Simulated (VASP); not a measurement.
## Cr (bcc, two-atom cubic cell): computed properties

Calculation: LDA (Ceperley-Alder, Perdew-Zunger), VASP's LDA PAW potentials (set 64) (plane waves; VASP).

For Cr, the space group comes out as Im-3m (229) and the cell is a = b = c = 2.783 Å, α = β = γ = 90.00°. The volume per atom is 10.78 Å^3/atom. The band gap (over mesh and band path) is none (metal, semimetal or under 0.01 eV), the Hill bulk modulus is 308 GPa and the Hill shear modulus is 1360 kbar. The Poisson's ratio is 0.307 and the band gap with spin-orbit coupling is none (metallic). The density is 8.01 g/cm³. The optical Γ-point spectrum of the two-atom cubic cell (the H point of the primitive bcc cell, which has no optical modes) is 226 (×3) cm⁻¹ and the C11 comes out as 575 GPa. The C12 is 174 GPa. The C44 is 104 GPa.

```cif
data_Cr2
_chemical_formula_sum 'Cr2'
_space_group_name_H-M_alt 'P 1'
_space_group_IT_number 1
_cell_length_a 2.78318
_cell_length_b 2.78318
_cell_length_c 2.78318
_cell_angle_alpha 90.000
_cell_angle_beta 90.000
_cell_angle_gamma 90.000
loop_
_space_group_symop_operation_xyz
  'x, y, z'
loop_
_atom_site_label
_atom_site_type_symbol
_atom_site_fract_x
_atom_site_fract_y
_atom_site_fract_z
_atom_site_occupancy
Cr1 Cr 0.00000 0.00000 0.00000 1
Cr2 Cr 0.50000 0.50000 0.50000 1
```

Measured: a 2.877 Å at 0 K (computed value off by -3.3 %), as given by H. Levämäki et al., Physical Review B (2014), arXiv:1402.3671 [corrected for temperature and zero-point phonon effects]. Finite-difference elastic constants of metals are sensitive to mesh and smearing; shear constants can be off by tens of GPa.

The crystal is bcc Cr in a two-atom cubic cell, which has room for antiferromagnetic order. No starting site moments were set, so these values shouldn't be taken as those of an antiferromagnetic state. It was relaxed first, which changed the volume by -10 %. Symmetry was kept, so distortions that lower it aren't found.
